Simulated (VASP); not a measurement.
# BaTiO3 (Pm-3m) in VASP: single point with r2SCANh

Aim: the single point of BaTiO3 with r2SCANh.

All numbers are computed with VASP 6.6.1; they aren't measurements. Logs are shortened: lines on timing, memory, paths and dates and some standing lists are left out, and cuts for length are marked.

**1. The cell of the first run**

Symmetry: Pm-3m, No. 221, cubic system. Conventional cell: a = 4.006 Å, b = 4.006 Å, c = 4.006 Å, α = 90.00°, β = 90.00°, γ = 90.00°. Ba (site symmetry m-3m) has 12 O at 2.83 Å and 8 Ti at 3.47 Å within 3.7 Å. Within 2.7 Å of Ti (site symmetry m-3m) lie 6 O at 2.00 Å. Within 2.7 Å of O (site symmetry 4/mmm) lie 2 Ti at 2.00 Å.

**2. Single point, r2SCANh**

Input file POSCAR:

```
BaTiO3
1.0
    4.0060000000      0.0000000000      0.0000000000
    0.0000000000      4.0060000000      0.0000000000
    0.0000000000      0.0000000000      4.0060000000
Ba Ti O
1 1 3
Direct
    0.5000000000      0.5000000000      0.5000000000
    0.0000000000      0.0000000000      0.0000000000
    0.5000000000      0.0000000000      0.0000000000
    0.0000000000      0.5000000000      0.0000000000
    0.0000000000      0.0000000000      0.5000000000
```

Input file INCAR.step1:

```
SYSTEM = BaTiO3
PREC = Accurate ; ENCUT = 520
EDIFF = 1E-5 ; ISMEAR = 0
SIGMA = 0.02 ; LREAL = .False.
LASPH = .True. ; NELM = 80
ALGO = Normal ; ISIF = 2
LWAVE = .True. ; LCHARG = .False.
NBANDS = 28 ; GGA = PE
LUSENCCL = .False.
```

Input file INCAR.step2:

```
SYSTEM = BaTiO3
PREC = Accurate ; ENCUT = 520
EDIFF = 1E-6 ; ISMEAR = 0
SIGMA = 0.02 ; LREAL = .False.
LASPH = .True. ; NELM = 80
ALGO = Normal ; ISIF = 2
LWAVE = .False. ; LCHARG = .False.
METAGGA = R2SCAN ; LHFCALC = .True.
AEXX = 0.1 ; LMIXTAU = .True.
PRECFOCK = Fast ; NBANDS = 28
ISTART = 1 ; LUSENCCL = .False.
```

Input file KPOINTS:

```
regular mesh
0
Gamma
  4 4 4
  0 0 0
```

Potentials or basis: VASP PAW PBE potentials, release 64 (Ba_sv, Ti_sv, O).

Started as:

```sh
$ cat potpaw_PBE.64/Ba_sv/POTCAR potpaw_PBE.64/Ti_sv/POTCAR potpaw_PBE.64/O/POTCAR > POTCAR
$ cp INCAR.step1 INCAR
$ mpirun -np 1 vasp_std > vasp.out
$ cp INCAR.step2 INCAR
$ mpirun -np 1 vasp_std > vasp.out
```

OUTCAR:

```text
SYSTEM = BaTiO3
   PREC = Accurate
   ENCUT = 520
   EDIFF = 1E-6
   ISMEAR = 0
   LREAL = .False.
   LASPH = .True.
   NELM = 80
   ISIF = 2
   METAGGA = R2SCAN
   LHFCALC = .True.
   AEXX = 0.1
   PRECFOCK = Fast
   ISTART = 1

 ion  position               nearest neighbor table
   1  0.500  0.500  0.500-   3 2.83   4 2.83   5 2.83   3 2.83   4 2.83   3 2.83   5 2.83   3 2.83
                             4 2.83   5 2.83   4 2.83   5 2.83   2 3.47   2 3.47   2 3.47   2 3.47
   2  0.000  0.000  0.000-   3 2.00   4 2.00   5 2.00   5 2.00   4 2.00   3 2.00   1 3.47   1 3.47
                             1 3.47   1 3.47   1 3.47   1 3.47   1 3.47   1 3.47
   3  0.500  0.000  0.000-   2 2.00   2 2.00   1 2.83   1 2.83   1 2.83   1 2.83
   4  0.000  0.500  0.000-   2 2.00   2 2.00   1 2.83   1 2.83   1 2.83   1 2.83
   5  0.000  0.000  0.500-   2 2.00   2 2.00   1 2.83   1 2.83   1 2.83   1 2.83

  LATTYP: Found a simple cubic cell.
 ALAT       =     4.0060000000

  Lattice vectors:

 A1 = (   4.0060000000,   0.0000000000,   0.0000000000)
 A2 = (   0.0000000000,   4.0060000000,   0.0000000000)
 A3 = (   0.0000000000,   0.0000000000,   4.0060000000)

Analysis of symmetry for initial positions (statically):
=====================================================================
 Subroutine PRICEL returns:
 Original cell was already a primitive cell.

 Routine SETGRP: Setting up the symmetry group for a
 simple cubic supercell.

 Subroutine GETGRP returns: Found 48 space group operations
 (whereof 48 operations were pure point group operations)
 out of a pool of 48 trial point group operations.

The static configuration has the point symmetry O_h .

Analysis of symmetry for dynamics (positions and initial velocities):
=====================================================================
 Subroutine PRICEL returns:
 Original cell was already a primitive cell.

 Routine SETGRP: Setting up the symmetry group for a
 simple cubic supercell.

 Subroutine GETGRP returns: Found 48 space group operations
 (whereof 48 operations were pure point group operations)
 out of a pool of 48 trial point group operations.

The dynamic configuration has the point symmetry O_h .

 Subroutine INISYM returns: Found 48 space group operations
 (whereof 48 operations are pure point group operations),
 and found     1 'primitive' translations

----------------------------------------------------------------------------------------

                                     Primitive cell

  volume of cell :      64.2884

  direct lattice vectors                    reciprocal lattice vectors
     4.006000000  0.000000000  0.000000000     0.249625562  0.000000000  0.000000000
     0.000000000  4.006000000  0.000000000     0.000000000  0.249625562  0.000000000
     0.000000000  0.000000000  4.006000000     0.000000000  0.000000000  0.249625562

  length of vectors
     4.006000000  4.006000000  4.006000000     0.249625562  0.249625562  0.249625562

  position of ions in fractional coordinates (direct lattice)
     0.500000000  0.500000000  0.500000000
     0.000000000  0.000000000  0.000000000
     0.500000000  0.000000000  0.000000000
     0.000000000  0.500000000  0.000000000
     0.000000000  0.000000000  0.500000000

  ion indices of the primitive-cell ions
   primitive index   ion index
                 1           1
                 2           2
                 3           3
                 4           4
                 5           5

----------------------------------------------------------------------------------------

 KPOINTS: regular mesh

Automatic generation of k-mesh.
 Grid dimensions read from file:
 generate k-points for:    4    4    4

 Generating k-lattice:

  Cartesian coordinates                     Fractional coordinates (reciprocal lattice)
     0.062406390  0.000000000  0.000000000     0.250000000  0.000000000  0.000000000
     0.000000000  0.062406390  0.000000000     0.000000000  0.250000000  0.000000000
     0.000000000  0.000000000  0.062406390     0.000000000  0.000000000  0.250000000

  Length of vectors
     0.062406390  0.062406390  0.062406390

  Shift w.r.t. Gamma in fractional coordinates (k-lattice)
     0.000000000  0.000000000  0.000000000

 Subroutine IBZKPT returns following result:
 ===========================================

 Found     10 irreducible k-points:

 Following reciprocal coordinates:
            Coordinates               Weight
  0.000000  0.000000  0.000000      1.000000
  0.250000  0.000000  0.000000      6.000000
  0.500000  0.000000  0.000000      3.000000
  0.250000  0.250000  0.000000     12.000000
  0.500000  0.250000  0.000000     12.000000
  0.500000  0.500000  0.000000      3.000000
  0.250000  0.250000  0.250000      8.000000
  0.500000  0.250000  0.250000     12.000000
  0.500000  0.500000  0.250000      6.000000
  0.500000  0.500000  0.500000      1.000000
   k-points           NKPTS =     10   k-points in BZ     NKDIM =     64   number of bands    NBANDS=     28
   number of dos      NEDOS =    301   number of ions     NIONS =      5
   total plane-waves  NPLWV =  27000
   dimension x,y,z NGX =    30 NGY =   30 NGZ =   30
   dimension x,y,z NGXF=    60 NGYF=   60 NGZF=   60
   ions per type =               1   1   3
   NGX,Y,Z   is equivalent  to a cutoff of  12.45, 12.45, 12.45 a.u.
   NGXF,Y,Z  is equivalent  to a cutoff of  24.90, 24.90, 24.90 a.u.
 SYSTEM =  BaTiO3
   PREC   = accura    normal or accurate (medium, high low for compatibility)
   ISTART =      1    job   : 0-new  1-cont  2-samecut
   ICHARG =      0    charge: 1-file 2-atom 10-const
   ISPIN  =      1    spin polarized calculation?
   LNONCOLLINEAR =      F non collinear calculations
   LSORBIT =      F    spin-orbit coupling
   LASPH  =      T    aspherical Exc in radial PAW
   ENCUT  =  520.0 eV  38.22 Ry    6.18 a.u.   7.45  7.45  7.45*2*pi/ulx,y,z
   NELM   =     80;   NELMIN=  2; NELMDL=  0     # of ELM steps
   EDIFF  = 0.1E-05   stopping-criterion for ELM
   LREAL  =      F    real-space projection
   EDIFFG = 0.1E-04   stopping-criterion for IOM
   NSW    =      0    number of steps for IOM
   IBRION =     -1    ionic relax: 0-MD 1-quasi-New 2-CG
   NFREE  =      0    steps in history (QN), initial steepest desc. (CG)
   ISIF   =      2    stress and relaxation
   ISYM   =      3    0-nonsym 1-usesym 2-fastsym
   POTIM  = 0.5000    time-step for ionic-motion
   TEBEG  =    0.0;   TEEND  =   0.0 temperature during run
   PSTRESS=    0.0 pullay stress
   NELECT =      40.0000    total number of electrons
   NUPDOWN=      -1.0000    fix difference up-down
   EMIN   =  10.00;   EMAX   =-10.00  energy-range for DOS
   EFERMI =   0.00;   METHOD = LEGACY
   ISMEAR =     0;   SIGMA  =   0.02  broadening in eV -4-tet -1-fermi 0-gaus
   EFERMI_NEDOS =   21; number of points for ismear=-14 and -15
   IALGO  =     38    algorithm
   IMIX   =      1    mixing-type and parameters
     AMIX     =   0.40;   BMIX     =  1.00
     AMIX_MAG =   1.60;   BMIX_MAG =  1.00
  volume/ion in A,a.u.               =      12.86        86.77
  Fermi-wavevector in a.u.,A,eV,Ry     =   1.397603  2.641087 26.576187  1.953295
  Thomas-Fermi vector in A             =   2.520843
   LORBIT       =      0    0 simple, 1 ext, 2 COOP (PROOUT), +10 PAW based schemes
   METAGGA = R2SCAN    functional components
   LHFCALC =     T    Hartree Fock is set to
   PRECFOCK=fast      Normal, Fast or Accurate (Low or Medium for compatibility)
   ENCUT4O =  -1.0   cutoff for four orbital integrals eV
   NKREDX  =     1    reduce k-point grid by
   NKREDY  =     1    reduce k-point grid by
   NKREDZ  =     1    reduce k-point grid by
   AEXX    =    0.1000 exact exchange contribution
   HFSCREEN=    0.0000 screening length (either q_TF or 0.3 A-1)
   HFSCREENC=   0.0000 screening length for correlation (either q_TF or 0.3 A-1)
   ENCUTFOCK=  -1.0 apply spherical cutoff to Coloumb kernel
   IVDW    =     0    specifies the selected vdW correction
   LEPSILON=     F    determine dielectric tensor
   LRPA    =     F    only Hartree local field effects (RPA)
 non-spin polarized calculation
 Gauss-broadening in eV      SIGMA  =   0.02
  energy-cutoff  :      520.00
  volume of cell :       64.29
 maximum number of plane-waves:      1750
 NGX is ok and might be reduce to    30
  NGX = 16; NGY = 16; NGZ = 16

 number of electron      39.9999976 magnetization

 Free energy of the ion-electron system (eV)
  ---------------------------------------------------
  ext. energy  EPLUGINS =         0.00000000
  ---------------------------------------------------
  free energy    TOTEN  =       -75.31838226 eV

  energy without entropy =      -75.31838226  energy(sigma->0) =      -75.31838226

 E-fermi :   3.1559     XC(G=0): -10.8532

 val. band max:        2.9859690844   @ k =   0.5000   0.5000   0.5000
 cond. band min:       5.9102976094   @ k =   0.0000   0.0000   0.0000
 fundamental gap:      2.9243285251
 Fermi energy:         3.1559274131

 k-point     1 :       0.0000    0.0000    0.0000
  band No.  band energies     occupation
      1     -57.4157      2.00000
      2     -32.0401      2.00000
      3     -32.0401      2.00000
      4     -32.0401      2.00000
      5     -22.9336      2.00000
      6     -15.3837      2.00000
[... 20 lines left out ...]
     27       9.4268      0.00000
     28      12.0898      0.00000

 k-point     2 :       0.2500    0.0000    0.0000
  band No.  band energies     occupation
      1     -57.4152      2.00000
      2     -32.0681      2.00000
      3     -32.0389      2.00000
      4     -32.0389      2.00000
      5     -22.8665      2.00000
      6     -15.4551      2.00000
[... 20 lines left out ...]
     27      10.6001      0.00000
     28      12.9313      0.00000

 k-point     3 :       0.5000    0.0000    0.0000
  band No.  band energies     occupation
      1     -57.4147      2.00000
      2     -32.0961      2.00000
      3     -32.0376      2.00000
      4     -32.0376      2.00000
      5     -22.7971      2.00000
      6     -15.6109      2.00000
[... 182 lines left out ...]
      3     -32.0908      2.00000
      4     -32.0622      2.00000
      5     -22.6767      2.00000
      6     -14.7819      2.00000
[... 20 lines left out ...]
     27      12.6299      0.00000
     28      12.6299      0.00000

 k-point    10 :       0.5000    0.5000    0.5000
  band No.  band energies     occupation
      1     -57.4126      2.00000
      2     -32.0894      2.00000
      3     -32.0894      2.00000
      4     -32.0893      2.00000
      5     -22.6414      2.00000
      6     -14.4834      2.00000
[... 20 lines left out ...]
     27      12.0252      0.00000
     28      12.0253      0.00000

------------------------ aborting loop because EDIFF is reached ----------------------------------------

  FORCE on cell =-STRESS in cart. coord.  units (eV):
  Direction    XX          YY          ZZ          XY          YZ          ZX
  --------------------------------------------------------------------------------------
  -------------------------------------------------------------------------------------
  Total       -0.5173506     -0.5173506     -0.5173506      0.0000000     -0.0000000     -0.0000000
  in kB      -12.8932595    -12.8932595    -12.8932595      0.0000000     -0.0000000     -0.0000000
  external PRESSURE =     -12.8932595 kB  Pullay stress =       0.0000000 kB

 VOLUME and BASIS-vectors are now :
 -----------------------------------------------------------------------------
  energy-cutoff  :      520.00
  volume of cell :       64.29
      direct lattice vectors                 reciprocal lattice vectors
     4.006000000  0.000000000  0.000000000     0.249625562  0.000000000  0.000000000
     0.000000000  4.006000000  0.000000000     0.000000000  0.249625562  0.000000000
     0.000000000  0.000000000  4.006000000     0.000000000  0.000000000  0.249625562

 POSITION                                       TOTAL-FORCE (eV/Angst)
 -----------------------------------------------------------------------------------
      2.00300      2.00300      2.00300         0.000000      0.000000      0.000000
      0.00000      0.00000      0.00000         0.000000      0.000000      0.000000
      2.00300      0.00000      0.00000         0.000000      0.000000      0.000000
      0.00000      2.00300      0.00000         0.000000      0.000000      0.000000
      0.00000      0.00000      2.00300         0.000000      0.000000      0.000000
 -----------------------------------------------------------------------------------
    total drift:                               -0.000000     -0.000002     -0.000003

  FREE ENERGIE OF THE ION-ELECTRON SYSTEM (eV)
  ---------------------------------------------------
  free  energy   TOTEN  =       -75.3183822586 eV

  energy  without entropy=      -75.3183822586  energy(sigma->0) =      -75.31838226
```

It took 25 min on 1 × NVIDIA H100 80GB with 1 thread of AMD EPYC 7R13 (Zen 3), shared host; peak memory 1.3 GiB.

Results:

- Free energy: -75.3184 eV
- Pressure: -1.3 GPa
- Band gap on the k mesh: 2.92 eV (least direct gap 3.07 eV)

Caveat: the PAW data sets were made with another functional, which shifts forces and pressure a little; spin-orbit coupling is left out, which moves the levels of the heavy elements.
